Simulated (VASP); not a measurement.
# HgSe (F-43m): band edges, masses and strain

Aim: the gap of HgSe, the masses at its band edges and their response to strain. The start is a cell from a database of measured crystal structures.

Calculated with VASP 6.6.1; PBEsol; plane waves and PAW (Hg, Se), in the first sound run; inputs show where later runs differ.

## (1) The structure

It takes space group F-43m (No. 216, cubic). The conventional cell has a = 6.078 Å, b = 6.078 Å, c = 6.078 Å, α = 90.00°, β = 90.00°, γ = 90.00°. Nearest to Hg lie 4 Se at 2.63 Å. Nearest to Se lie 4 Hg at 2.63 Å. Farther neighbours and most contacts between anions are not listed.

## (2) Relaxation of the atoms

The cell is kept as given; the atoms are relaxed first, so that no residual force shifts the band edges.

INCAR

```
SYSTEM = HgSe
PREC = Accurate
ENCUT = 400
EDIFF = 1E-06
NELM = 100
ISMEAR = 0
SIGMA = 0.02
LREAL = .FALSE.
ALGO = Normal
GGA = PS
NBANDS = 15
LORBIT = 11
LWAVE = .FALSE.
LCHARG = .FALSE.
KPAR = 4
IBRION = 2
NSW = 40
ISIF = 2
EDIFFG = -0.005
```

POSCAR

```
HgSe
1.0
    0.0000000000      3.0390000000      3.0390000000
    3.0390000000      0.0000000000      3.0390000000
    3.0390000000      3.0390000000      0.0000000000
Hg Se
1 1
Direct
    0.0000000000      0.0000000000      0.0000000000
    0.2500000000      0.2500000000      0.2500000000
```

KPOINTS

```
Automatic mesh
0
Gamma
8 8 8
0 0 0
```

The projector-augmented-wave data sets are Hg and Se (PBE family, release 64).

Launch:

```bash
> mpirun -np 4 vasp_std
```

What it wrote:

```text
[banner, memory and clock lines left out]
running    4 mpi-ranks, on    1 nodes
 distrk:  each k-point on    1 cores,    4 groups
 distr:  one band on    1 cores,    1 groups

 POSCAR found type information on POSCAR HgSe
 POSCAR found :  2 types and       2 ions
|                                                                             |
|               ----> ADVICE to this user running VASP <----                  |
|                                                                             |
|     You enforced a specific xc type in the INCAR file but a different       |
|     [... a line on the potential file left out ...]
|     I HOPE YOU KNOW WHAT YOU ARE DOING!                                     |
|                                                                             |

 LDA part: xc-table for (Slater+PW92), standard interpolation
 POSCAR, INCAR and KPOINTS ok, starting setup
 FFT: planning ... GRIDC
 FFT: planning ... GRID_SOFT
 FFT: planning ... GRID
 WAVECAR not read
 entering main loop
       N       E                     dE             d eps       ncg     rms          rms(c)
DAV:   1     0.925547666517E+02    0.92555E+02   -0.74882E+03   910   0.863E+02
DAV:   2    -0.182977392482E+01   -0.94385E+02   -0.89088E+02  1080   0.227E+02
DAV:   3    -0.509918832244E+01   -0.32694E+01   -0.32634E+01   968   0.437E+01
DAV:   4    -0.511237865771E+01   -0.13190E-01   -0.13190E-01  1164   0.281E+00
DAV:   5    -0.511244855294E+01   -0.69895E-04   -0.69895E-04   975   0.181E-01    0.794E+00
DAV:   6    -0.481298198212E+01    0.29947E+00   -0.53089E-01  1149   0.110E+01    0.619E+00
DAV:   7    -0.479941502255E+01    0.13567E-01   -0.12321E-01   975   0.267E+00    0.275E+00
DAV:   8    -0.479702855390E+01    0.23865E-02   -0.16181E-02  1010   0.164E+00    0.197E-01
DAV:   9    -0.479674935656E+01    0.27920E-03   -0.16545E-03  1052   0.614E-01    0.662E-02
DAV:  10    -0.479674147665E+01    0.78799E-05   -0.13472E-04  1045   0.136E-01    0.297E-02
DAV:  11    -0.479675082603E+01   -0.93494E-05   -0.59679E-05   996   0.977E-02    0.325E-02
DAV:  12    -0.479674667737E+01    0.41487E-05   -0.15085E-05  1017   0.573E-02    0.774E-03
DAV:  13    -0.479674673541E+01   -0.58033E-07   -0.78410E-07   541   0.618E-03
   1 F= -.47967467E+01 E0= -.47967166E+01  d E =-.479675E+01
 curvature:   0.00 expect dE= 0.000E+00 dE for cont linesearch  0.000E+00
 trial: gam= 0.00000 g(F)=  0.769E-49 g(S)=  0.000E+00 ort = 0.000E+00 (trialstep = 0.100E+01)
 search vector abs. value=  0.100E-09
 reached required accuracy - stopping structural energy minimisation
```

The job ended after 7 s (4 MPI ranks of Intel Xeon Platinum 8488C (Sapphire Rapids), shared host; peak memory 0.61 GiB; 26 s of CPU time).

The logs omit lines about the potential files and the build; timing stands in the text.

From OUTCAR (step 2):

```text
ion  position               nearest neighbor table
   1  0.000  0.000  0.000-   2 2.63   2 2.63   2 2.63   2 2.63
   2  0.250  0.250  0.250-   1 2.63   1 2.63   1 2.63   1 2.63

  LATTYP: Found a face centered cubic cell.
 ALAT       =     6.0780000000

 Subroutine GETGRP returns: Found 24 space group operations
 (whereof 24 operations were pure point group operations)

The static configuration has the point symmetry T_d .

 Found     29 irreducible k-points:

   k-points           NKPTS =     29   k-points in BZ     NKDIM =     29   number of bands    NBANDS=     15

   dimension x,y,z NGX =    28 NGY =   28 NGZ =   28
   dimension x,y,z NGXF=    56 NGYF=   56 NGZF=   56

   ENCUT  =  400.0 eV  29.40 Ry    5.42 a.u.   7.01  7.01  7.01*2*pi/ulx,y,z

   NELECT =      18.0000    total number of electrons

 k-points in reciprocal lattice and weights: Automatic mesh
   0.00000000  0.00000000  0.00000000       0.002
   0.12500000  0.00000000  0.00000000       0.016
   0.25000000  0.00000000  0.00000000       0.016
   0.37500000  0.00000000  0.00000000       0.016
   0.50000000  0.00000000  0.00000000       0.008
   0.12500000  0.12500000  0.00000000       0.012
   0.25000000  0.12500000  0.00000000       0.047
   0.37500000  0.12500000  0.00000000       0.047
   0.50000000  0.12500000  0.00000000       0.047
[...]
-0.37500000  0.50000000  0.12500000       0.023
  -0.25000000  0.50000000  0.25000000       0.012

 average (electrostatic) potential at core
       1 -41.1936       2 -56.4654

 E-fermi :   1.6398

 k-point     1 :       0.0000    0.0000    0.0000
  band No.  band energies     occupation
    ...
      6      -4.8003      2.00000
      7       0.6005      2.00000
      8       1.6338      1.33333
      9       1.6338      1.33333
     10       1.6338      1.33333
     11       7.0459      0.00000
     12       7.0459      0.00000
     13       7.0459      0.00000
     14       9.9492      0.00000
     15      12.9127      0.00000

 k-point     2 :       0.1250    0.0000    0.0000
  band No.  band energies     occupation
    ...
      5      -4.8028      2.00000
      6      -4.8028      2.00000
      7      -0.2753      2.00000
      8       1.4715      2.00000
      9       1.4715      2.00000
     10       2.2075      0.00000
     11       6.6901      0.00000
     12       7.2664      0.00000
     13       7.2664      0.00000
     14      10.9620      0.00000
    ...

 k-point     3 :       0.2500    0.0000    0.0000
  band No.  band energies     occupation
    ...
      5      -4.7976      2.00000
      6      -4.7976      2.00000
      7      -1.6695      2.00000
      8       1.1105      2.00000
      9       1.1105      2.00000
     10       2.6357      0.00000
     11       6.9014      0.00000
     12       7.6550      0.00000
     13       7.6550      0.00000
     14      11.0329      0.00000
    ...

  Total        0.6332003      0.6332003      0.6332003     -0.0000000      0.0000000      0.0000000
  in kB       18.0729725     18.0729725     18.0729725     -0.0000000      0.0000000      0.0000000
  external PRESSURE =      18.0729725 kB  Pullay stress =       0.0000000 kB

  energy-cutoff  :      400.00
  volume of cell :       56.13
      direct lattice vectors                 reciprocal lattice vectors
     0.000000000  3.039000000  3.039000000    -0.164527805  0.164527805  0.164527805
     3.039000000  0.000000000  3.039000000     0.164527805 -0.164527805  0.164527805
     3.039000000  3.039000000  0.000000000     0.164527805  0.164527805 -0.164527805

 POSITION                                       TOTAL-FORCE (eV/Angst)
 -----------------------------------------------------------------------------------
      0.00000      0.00000      0.00000         0.000000      0.000000      0.000000
      1.51950      1.51950      1.51950        -0.000000     -0.000000     -0.000000
 -----------------------------------------------------------------------------------
    total drift:                               -0.000000     -0.000000     -0.000000

  FREE ENERGIE OF THE ION-ELECTRON SYSTEM (eV)
  ---------------------------------------------------
  free  energy   TOTEN  =        -4.7967467354 eV

  energy  without entropy=       -4.7966864767  energy(sigma->0) =       -4.79671661

 reached required accuracy - stopping structural energy minimisation

 total charge
# of ion       s       p       d       tot
------------------------------------------
    1        0.715   0.420   9.381  10.515
    2        1.464   2.297   0.037   3.798
--------------------------------------------------
tot          2.179   2.717   9.418  14.313

[... 3 further parts left out ...]
```

CONTCAR:

```
HgSe
   1.00000000000000
     0.0000000000000000    3.0390000000000001    3.0390000000000001
     3.0390000000000001    0.0000000000000000    3.0390000000000001
     3.0390000000000001    3.0390000000000001    0.0000000000000000
  Hg              Se
     1     1
Direct
     0.0000000000000000    0.0000000000000000    0.0000000000000000
     0.2500000000000000    0.2500000000000000    0.2500000000000000
```

The k-mesh is coarse for a metal. The PAW data sets were made with PBE, which is usual practice but a small mismatch for other functionals. The run keeps the 24 symmetry operations of its start, so it cannot find a distortion of lower symmetry.

The forces vanish from the start, and no atom moves.

Numbers from this step:

```yaml
scf_cycles: 13
electrons: 18
bands: 15
irreducible_k_points: 29
symmetry_operations: 24
free_energy_toten: -4.797 eV
fermi_energy: 1.640 eV
pressure: 1.807 GPa
metallic: yes
```

## (3) Bands on a dense mesh

A dense even mesh and a path are solved together, since either alone can miss a band edge.

INCAR: that of step 2 with these lines changed.

```diff
@@ -10,3 +10,3 @@
 GGA = PS
-NBANDS = 15
+NBANDS = 21
 LORBIT = 11
@@ -15,5 +15,2 @@
 KPAR = 4
-IBRION = 2
-NSW = 40
 ISIF = 2
-EDIFFG = -0.005
```

POSCAR is that of step 2.

KPOINTS

```
Automatic mesh
0
Gamma
12 12 12
0 0 0
```

KPOINTS_OPT

```
Line mode
24
Line-mode
Reciprocal
  0.00000000   0.00000000   0.00000000 GAMMA
  0.50000000   0.00000000   0.50000000 X

  0.50000000   0.00000000   0.50000000 X
  0.50000000   0.25000000   0.75000000 W

  0.50000000   0.25000000   0.75000000 W
  0.37500000   0.37500000   0.75000000 K

  0.37500000   0.37500000   0.75000000 K
  0.00000000   0.00000000   0.00000000 GAMMA

  0.00000000   0.00000000   0.00000000 GAMMA
  0.50000000   0.50000000   0.50000000 L

  0.50000000   0.50000000   0.50000000 L
  0.62500000   0.25000000   0.62500000 U

  0.62500000   0.25000000   0.62500000 U
  0.50000000   0.25000000   0.75000000 W

  0.50000000   0.25000000   0.75000000 W
  0.50000000   0.50000000   0.50000000 L

  0.50000000   0.50000000   0.50000000 L
  0.37500000   0.37500000   0.75000000 K

  0.62500000   0.25000000   0.62500000 U
  0.50000000   0.00000000   0.50000000 X
```

Launch:

```bash
> mpirun -np 4 vasp_std
```

What it wrote:

```text
[banner, memory and clock lines left out]
running    4 mpi-ranks, on    1 nodes
 distrk:  each k-point on    1 cores,    4 groups
 distr:  one band on    1 cores,    1 groups

 POSCAR found type information on POSCAR HgSe
 POSCAR found :  2 types and       2 ions
 [... a notice as in an earlier step ...]

 LDA part: xc-table for (Slater+PW92), standard interpolation
 POSCAR, INCAR and KPOINTS ok, starting setup
 FFT: planning ... GRIDC
 FFT: planning ... GRID_SOFT
 FFT: planning ... GRID
 WAVECAR not read
 entering main loop
       N       E                     dE             d eps       ncg     rms          rms(c)
DAV:   1     0.100595477429E+03    0.10060E+03   -0.70089E+03  3088   0.617E+02
DAV:   2    -0.127267376189E+01   -0.10187E+03   -0.93842E+02  3447   0.183E+02
DAV:   3    -0.509979997774E+01   -0.38271E+01   -0.38059E+01  3663   0.360E+01
DAV:   4    -0.511361548149E+01   -0.13816E-01   -0.13815E-01  3354   0.226E+00
DAV:   5    -0.511366827180E+01   -0.52790E-04   -0.52790E-04  3667   0.129E-01    0.794E+00
DAV:   6    -0.481562431027E+01    0.29804E+00   -0.32616E-01  3707   0.783E+00    0.624E+00
DAV:   7    -0.480110486784E+01    0.14519E-01   -0.94143E-02  3579   0.179E+00    0.274E+00
DAV:   8    -0.479865211406E+01    0.24528E-02   -0.13039E-02  3384   0.110E+00    0.175E-01
DAV:   9    -0.479844191748E+01    0.21020E-03   -0.10043E-03  3519   0.377E-01    0.576E-02
DAV:  10    -0.479843817823E+01    0.37393E-05   -0.93573E-05  3502   0.860E-02    0.316E-02
DAV:  11    -0.479844509253E+01   -0.69143E-05   -0.32818E-05  3405   0.545E-02    0.241E-02
DAV:  12    -0.479844378045E+01    0.13121E-05   -0.51699E-06  3449   0.244E-02    0.797E-03
DAV:  13    -0.479844373504E+01    0.45416E-07   -0.44321E-07  1865   0.324E-03
   1 F= -.47984437E+01 E0= -.47984348E+01  d E =-.178544E-04
 Start KPOINTS_OPT (optional k-point list driver)
k-point batch [1-72\240]
       N       E                     dE             ncg
DAV:   1     0.173063143988E+04   -0.30807E+05     3088
DAV:   2    -0.550347399042E+04   -0.72341E+04     3454
DAV:   3    -0.576408414617E+04   -0.26061E+03     3693
DAV:   4    -0.576503451255E+04   -0.95037E+00     3445
DAV:   5    -0.576503820127E+04   -0.36887E-02     3710
DAV:   6    -0.576503822897E+04   -0.27697E-04     3460
DAV:   7    -0.576503822922E+04   -0.25636E-06     3065
[...]
k-point batch [217-240\240]
       N       E                     dE             ncg
DAV:   1     0.250366193469E+05   -0.12453E+05     1040
DAV:   2     0.226459973489E+05   -0.23906E+04     1141
DAV:   3     0.225656139856E+05   -0.80383E+02     1213
DAV:   4     0.225653288454E+05   -0.28514E+00     1158
DAV:   5     0.225653276666E+05   -0.11788E-02     1229
DAV:   6     0.225653276571E+05   -0.95180E-05     1148
DAV:   7     0.225653276570E+05   -0.93853E-07     1003
```

Run time: 38 s. Hardware: 4 MPI ranks; peak memory 0.85 GiB; 2.5 min of CPU time.

OUTCAR, selected parts (step 3):

```text
The static configuration has the point symmetry T_d .

 Found     72 irreducible k-points:

   k-points           NKPTS =     72   k-points in BZ     NKDIM =     72   number of bands    NBANDS=     21

   NELECT =      18.0000    total number of electrons

 E-fermi :   1.6388

 k-point     1 :       0.0000    0.0000    0.0000
  band No.  band energies     occupation
    ...
      6      -4.8006      2.00000
      7       0.6000      2.00000
      8       1.6327      1.33333
      9       1.6327      1.33333
     10       1.6327      1.33333
     11       7.0456      0.00000
     12       7.0456      0.00000
     13       7.0456      0.00000
     14       9.9486      0.00000
     15      12.9122      0.00000
    ...

 k-point     2 :       0.0833    0.0000    0.0000
  band No.  band energies     occupation
    ...
      5      -4.8021      2.00000
      6      -4.8021      2.00000
      7       0.1303      2.00000
      8       1.5573      2.00000
      9       1.5573      2.00000
     10       1.9713      0.00000
     11       6.8245      0.00000
     12       7.1501      0.00000
     13       7.1501      0.00000
     14      10.4998      0.00000
    ...

  Total        0.6317098      0.6317098      0.6317098      0.0000000     -0.0000000     -0.0000000
  in kB       18.0304302     18.0304302     18.0304302      0.0000000     -0.0000000     -0.0000000
  external PRESSURE =      18.0304302 kB  Pullay stress =       0.0000000 kB

  FREE ENERGIE OF THE ION-ELECTRON SYSTEM (eV)
  ---------------------------------------------------
  free  energy   TOTEN  =        -4.7984437350 eV

  energy  without entropy=       -4.7984258806  energy(sigma->0) =       -4.79843481

 total charge
# of ion       s       p       d       tot
------------------------------------------
    1        0.715   0.420   9.381  10.516
    2        1.464   2.296   0.037   3.797
--------------------------------------------------
tot          2.179   2.716   9.418  14.313

[... 7 parts as in an earlier step ...]

[... 6 further parts left out ...]
```

Numbers from this step:

```
bands                : 21
irreducible k-points : 72
free energy (TOTEN)  : -4.798 eV
Fermi energy         : 1.639 eV
pressure             : 1.803 GPa
```

Electronic bands along the path, in eV, zero at the Fermi level; # counts the bands kept:

```csv
point,#5,#6,#7,#8,#9,#10,#11,#12
Γ,-6.44,-1.04,-0.01,-0.01,-0.01,5.41,5.41,5.41
0.52 of the way,-6.38,-3.35,-1.37,-1.37,2.31,3.40,7.31,7.31
X,-6.07,-5.15,-2.35,-2.35,2.71,2.85,8.34,9.78
0.52 of the way,-5.93,-5.26,-2.60,-2.42,3.15,3.65,7.81,7.86
W,-5.82,-5.36,-2.81,-2.47,3.60,5.02,5.99,7.32
0.52 of the way,-5.88,-5.33,-2.90,-2.17,3.23,4.54,6.86,7.68
K,-5.91,-5.32,-2.95,-1.92,2.86,4.40,7.82,8.17
0.52 of the way,-6.39,-3.52,-1.61,-0.52,1.81,5.02,5.96,6.15
Γ,-6.44,-1.04,-0.01,-0.01,-0.01,5.41,5.41,5.41
0.48 of the way,-6.44,-3.18,-0.50,-0.50,0.98,5.20,5.99,5.99
L,-6.12,-5.60,-1.00,-1.00,1.02,6.17,6.17,6.89
0.48 of the way,-6.08,-5.39,-2.18,-1.33,2.24,5.24,6.83,6.90
U,-5.91,-5.32,-2.95,-1.92,2.86,4.40,7.82,8.17
0.48 of the way,-5.88,-5.33,-2.90,-2.17,3.23,4.54,6.86,7.68
W,-5.82,-5.36,-2.81,-2.47,3.60,5.02,5.99,7.32
0.48 of the way,-6.05,-5.32,-2.48,-1.58,2.68,5.15,6.19,7.78
L,-6.12,-5.60,-1.00,-1.00,1.02,6.17,6.17,6.89
0.48 of the way,-6.08,-5.39,-2.18,-1.33,2.24,5.24,6.83,6.90
K,-5.91,-5.32,-2.95,-1.92,2.86,4.40,7.82,8.17
jump to U,-5.91,-5.32,-2.95,-1.92,2.86,4.40,7.82,8.17
0.52 of the way,-6.00,-5.21,-2.58,-2.24,2.79,3.31,8.11,9.18
X,-6.07,-5.15,-2.35,-2.35,2.71,2.85,8.34,9.78
```

Of the projections kept (Hg, Se), the largest for each band there; the rest of the weight can lie on other orbitals:

```csv
point,#5,#6,#7,#8,#9,#10,#11,#12
Γ,Hg 1.00,Hg 0.65,Se 0.71,Se 0.71,Se 0.71,Hg 0.76,Hg 0.76,Hg 0.76
X,Hg 0.95,Hg 0.78,Se 0.71,Se 0.71,Hg 0.58,Hg 0.71,Se 0.83,Hg 0.52
W,Hg 0.95,Hg 0.70,Se 0.72,Se 0.58,Se 0.56,Se 0.61,Hg 0.69,Se 0.53
K,Hg 0.94,Hg 0.70,Se 0.62,Se 0.69,Hg 0.57,Se 0.56,Se 0.76,Hg 0.50
Γ,Hg 1.00,Hg 0.65,Se 0.71,Se 0.71,Se 0.71,Hg 0.76,Hg 0.76,Hg 0.76
L,Hg 0.96,Hg 0.54,Se 0.70,Se 0.70,Hg 0.64,Hg 0.67,Hg 0.67,Se 0.78
```

At 1.8 GPa the cell is away from the equilibrium volume of this level: left free, it would expand.

(Part 1 of 3 ends here.)

[Lines on the potential files, build, host, timing and source positions are cut from VASP's logs without a mark.]

[Logs are printed without paths, hosts, clocks, repeated set-up lines and the standing remarks that a program may print on its own settings, such as how far it seeks lower states.]

[Hosts, paths, dates, database ids (printed as entryN), source tags and the programs' standing remarks are cut or masked in the printed files.]

[In band tables of VASP the shares of atoms and orbitals are scaled to a sum of 1 inside the atoms' spheres.]

[Gaps and slopes under strain along one axis are those of the sampled path and mesh points; where strain splits equal valleys, another of them can be the edge.]
